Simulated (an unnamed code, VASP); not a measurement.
# Cross-check of Al37N36 (start site: Al_i (6-fold void)) between VASP and the unnamed code, part 4 of 4

Aim: how closely do two programs agree when they are given the same cell, functional and k mesh? The structure shown is the start of the unnamed-code relaxation below; VASP solves that cell, so the two are compared at the walk's first step.

VASP 6.6.1 and the unnamed code.

So far. Step 6 (VASP: single point, PBEsol, start cell, pair 2): The run ends at a pressure of 2.91 GPa, with forces up to 7.2 eV/Å.

## (9) VASP: single point, PBEsol, start cell, pair 3

Level of this step: PBEsol, spin-polarised from a ferromagnetic start; plane waves and PAW (Al, N) (VASP).

The same cell, functional and mesh now go to VASP, with its own data sets.

INCAR

```
SYSTEM = Al37N36
PREC = Accurate
ENCUT = 520
EDIFF = 1E-06
NELM = 200
ISMEAR = 0
SIGMA = 0.01
LREAL = Auto
ALGO = Normal
GGA = PS
NELECT = 289
NBANDS = 200
ISPIN = 2
MAGMOM = 0 0 0 -0 0 0 0 -0 0 0 0 0 0 0 0 0 0.01 0 -0 0 0 0 0 0 0 0 0 -0 0 -0 0 0 0.01 -0 -0 0 0.09 -0 0 -0 0 0 0 0.01 0 -0 0 0 0 -0 0 0 0 0.02 0.06 -0 0 0.02 0 -0 0 0 0 0.01 0 0 0.06 0.01 0 0.02 0.06 -0 0
LORBIT = 11
LWAVE = .FALSE.
LCHARG = .FALSE.
ISIF = 2
ISYM = 0
NUPDOWN = 1
LASPH = .TRUE.
GGA_COMPAT = .FALSE.
NCORE = 2
```

POSCAR

```
Al37N36
1.0
    9.3449670082      0.0000000862      0.0000000000
   -4.6724835787      8.0929787835      0.0000000000
    0.0000000000      0.0000000000      9.9778324024
Al N
37 36
Direct
    0.2225184515      0.1119748371      0.2488669783
    0.1114364639      0.2222929330      0.4979845120
    0.2222520711      0.1114942971      0.7498407167
    0.1110156501      0.2227625994      0.0014241167
    0.2204714843      0.4436770535      0.2467472794
    0.1115035679      0.5565988879      0.4977400702
    0.2147496697      0.4410473667      0.7524698449
    0.1109366039      0.5555114020      0.0014116891
    0.2222922480      0.7776737280      0.2487249635
    0.1118508064      0.8896705630      0.4998502479
    0.2223226531      0.7779686750      0.7497591359
    0.1135939341      0.8904852197      0.9989714798
    0.5563592737      0.1118597955      0.2487447073
    0.4442840573      0.2219667208      0.5002643659
    0.5559397930      0.1115162879      0.7498866185
    0.4434766087      0.2202525188      0.9987048888
    0.5606669905      0.4544875317      0.2192907148
    0.4221084974      0.5444363666      0.5211189956
    0.5537585011      0.4405511305      0.7521722853
    0.4376961867      0.5526520064      0.9865459353
    0.5601004053      0.7733535598      0.2202340059
    0.4442171874      0.8893580663      0.4998083550
    0.5536778815      0.7804274694      0.7520494129
    0.4433830153      0.8905141302      0.9988562243
    0.8901606066      0.1134611801      0.2468049072
    0.7771725709      0.2224119179      0.4977889786
    0.8926418487      0.1187817179      0.7523193112
    0.7783809284      0.2227410921      0.0013533598
    0.8902083946      0.4439827435      0.2467162106
    0.7886913818      0.5450976766      0.5205003242
    0.8928423643      0.4410719487      0.7523152021
    0.7817500423      0.5530592693      0.9870087613
    0.8806149233      0.7739088526      0.2217554786
    0.7889902668      0.9111379295      0.5201521524
    0.8934741144      0.7804907305      0.7522242003
    0.7813070867      0.8959340098      0.9873564320
    0.6655552139      0.6660741473      0.3848583385
    0.2222213442      0.1117536577      0.4399526694
    0.1116437479      0.2222107630      0.1916921354
    0.2217845476      0.1121085332      0.9401198198
    0.1116625791      0.2221596075      0.6876580727
    0.2194827801      0.4435701708      0.4392235531
    0.1116927369      0.5559116255      0.1916179710
    0.2149276464      0.4414238659      0.9377146882
    0.1118559189      0.5563811683      0.6873651233
    0.2221688035      0.7785170516      0.4396820695
    0.1109921313      0.8888745643      0.1902207738
    0.2216558155      0.7774350025      0.9400720138
    0.1127525814      0.8896538818      0.6901550078
    0.5552159911      0.1114437559      0.4397261673
    0.4456280646      0.2236387874      0.1900740485
    0.5564826750      0.1120901186      0.9401591069
    0.4441166092      0.2209574508      0.6906487023
    0.5594282851      0.4531949298      0.4581257547
    0.4281259487      0.5474953144      0.1720068980
    0.5546237220      0.4428649880      0.9409545702
    0.4405487037      0.5535931926      0.7038451556
    0.5593738976      0.7736655587      0.4566779453
    0.4453485687      0.8887322152      0.1902682791
    0.5543827586      0.7797310633      0.9406701397
    0.4441233753      0.8898538047      0.6901086050
    0.8900967106      0.1143204434      0.4392058138
    0.7781132093      0.2224466394      0.1915660559
    0.8922816829      0.1184682363      0.9378045875
    0.7775089936      0.2221377296      0.6874110251
    0.8899857811      0.4439135477      0.4390613936
    0.7869745883      0.5485923108      0.1726664601
    0.8922924077      0.4413781401      0.9377570822
    0.7805107325      0.5539709238      0.7033171852
    0.8803739100      0.7742670643      0.4558581280
    0.7863514043      0.9051177728      0.1730203445
    0.8913107131      0.7797592323      0.9406743490
    0.7802847336      0.8931945982      0.7030008841
```

KPOINTS

```
Points of the shifted mesh
1
Reciprocal
 0.2500000000  0.2500000000  0.2500000000 1
```

PAW data sets: Al and N (PBE family, release 64).

On the command line:

```sh
$ mpirun -np 8 vasp_std
```

Numbers of over 12 decimals in the logs are rounded to 6 here.

The log of the run:

```text
[... set-up lines as in an earlier step ...]
 entering main loop
       N       E                     dE             d eps       ncg     rms          rms(c)
DAV:   1     0.116988010038E+04    0.11699E+04   -0.13361E+05   800   0.131E+03
DAV:   2    -0.524557629167E+03   -0.16944E+04   -0.16236E+04  1000   0.267E+02
DAV:   3    -0.654099188094E+03   -0.12954E+03   -0.12848E+03   976   0.770E+01
DAV:   4    -0.656060278032E+03   -0.19611E+01   -0.19550E+01   952   0.103E+01
DAV:   5    -0.656099595943E+03   -0.39318E-01   -0.39281E-01   984   0.140E+00BRMIX: very serious problems
 the old and the new charge density differ
 old charge density:   291.00000 new  289.00000
    0.493E+01
DAV:   6    -0.579781002383E+03    0.76319E+02   -0.29699E+02   936   0.320E+01    0.183E+01
DAV:   7    -0.579299092817E+03    0.48191E+00   -0.11525E+01   912   0.679E+00    0.122E+01
DAV:   8    -0.578664745795E+03    0.63435E+00   -0.10972E+00   936   0.287E+00    0.251E+00
DAV:   9    -0.578601741555E+03    0.63004E-01   -0.20308E-01   968   0.109E+00    0.119E+00
[...]
DAV:  14    -0.578604599200E+03   -0.33540E-05   -0.67819E-05   944   0.226E-02    0.182E-02
DAV:  15    -0.578604599371E+03   -0.17070E-06   -0.31282E-05   952   0.131E-02    0.100E-02
DAV:  16    -0.578604599249E+03    0.12200E-06   -0.31722E-06   728   0.669E-03
   1 F= -.57860460E+03 E0= -.57860460E+03  d E =-.214620E-12  mag=     1.0000
```

OUTCAR, selected parts (step 9):

```text
  FREE ENERGIE OF THE ION-ELECTRON SYSTEM (eV)
  ---------------------------------------------------
  free  energy   TOTEN  =      -578.6045992489 eV

  energy  without entropy=     -578.6045992489  energy(sigma->0) =     -578.60459925

 magnetization (x)
# of ion       s       p       d       tot
------------------------------------------
    1       -0.000   0.000   0.000  -0.000
    2       -0.000  -0.000   0.000  -0.000
    3       -0.000   0.000   0.000   0.000
    4       -0.000  -0.000   0.000  -0.000
    5       -0.000   0.001   0.000   0.001
    6        0.000   0.000   0.000   0.000
    7        0.000   0.001   0.000   0.001
    8       -0.000  -0.000   0.000  -0.000
    9       -0.000   0.000   0.000  -0.000
   10        0.000   0.001   0.000   0.001
   11        0.000   0.000   0.000   0.000
   12        0.000   0.000   0.000   0.000
   13       -0.000   0.000   0.000   0.000
[...]
--------------------------------------------------
tot          0.098   0.453   0.000   0.550
```

The run ends at a pressure of -0.72 GPa, with forces up to 2.2 eV/Å.

## (10) Differences

What differs besides the data sets and the points named for the pairs above, as far as they apply: VASP starts from the moments at which the unnamed code ended. Total energies have different zeros and are not compared.

Forces on 10 of the 73 atoms, those with the largest forces and the largest differences (eV/Å; atoms numbered as in POSCAR):

| atom | unnamed code x, y, z | VASP x, y, z |
| --- | --- | --- |
| Al17 | 0.012, -2.069, -0.819 | 0.012, -2.074, -0.826 |
| Al21 | -1.798, 1.054, -0.785 | -1.798, 1.057, -0.788 |
| Al33 | 1.772, 1.044, -0.774 | 1.776, 1.048, -0.782 |
| Al34 | -0.011, 0.447, 0.341 | -0.009, 0.437, 0.326 |
| Al37 | -0.012, 0.034, 1.490 | -0.011, 0.035, 1.481 |
| N54 | 0.006, 0.961, -1.078 | 0.006, 0.941, -1.077 |
| N55 | 1.249, 0.690, 1.179 | 1.250, 0.690, 1.188 |
| N58 | 0.844, -0.484, -1.070 | 0.827, -0.475, -1.068 |
| N67 | -1.251, 0.685, 1.146 | -1.252, 0.685, 1.155 |
| N71 | 0.029, -1.416, 1.141 | 0.029, -1.417, 1.150 |

The forces differ by 4.3 meV/Å r.m.s., which is 1.0 % of the r.m.s. force of 0.423 eV/Å (both taken over all components). Moments aren't recorded for both runs of this pair, so they may hold unlike magnetic states. The cell carries a charge of +2 e against a uniform background, so its pressure also hangs on how the neutralising background is counted, and in a defect's cell a gap may be the spacing between its levels.

## (11) Results

| Item | Value |
| --- | --- |
| r.m.s. force difference (single point, PBEsol, start cell, pair 1) | 0.68 % of the r.m.s. force |
| r.m.s. force difference (single point, PBEsol, start cell, pair 2) | 0.55 % of the r.m.s. force |
| r.m.s. force difference (single point, PBEsol, start cell, pair 3) | 1.0 % of the r.m.s. force |

**Reading.** The r.m.s. force difference is 1.0 % of the r.m.s. force (single point, PBEsol, start cell, pair 3), within the 3 % picked in this series as the mark of a large difference. Pairs 1 and 3 hold one cell, so they aren't independent. 5 further pairs of this series are not shown here. How closely two codes agree says nothing of how well the functional describes the real material.

[Lines on the potential files, build, host, timing and source positions are cut from VASP's logs without a mark.]

[Logs are printed without paths, hosts, clocks, repeated set-up lines and the standing remarks that a program may print on its own settings, such as how far it seeks lower states.]

[Hosts, paths, dates, database ids (printed as entryN), source tags and the programs' standing remarks are cut or masked in the printed files.]

[VASP runs that did not converge can be left out without a line of their own.]
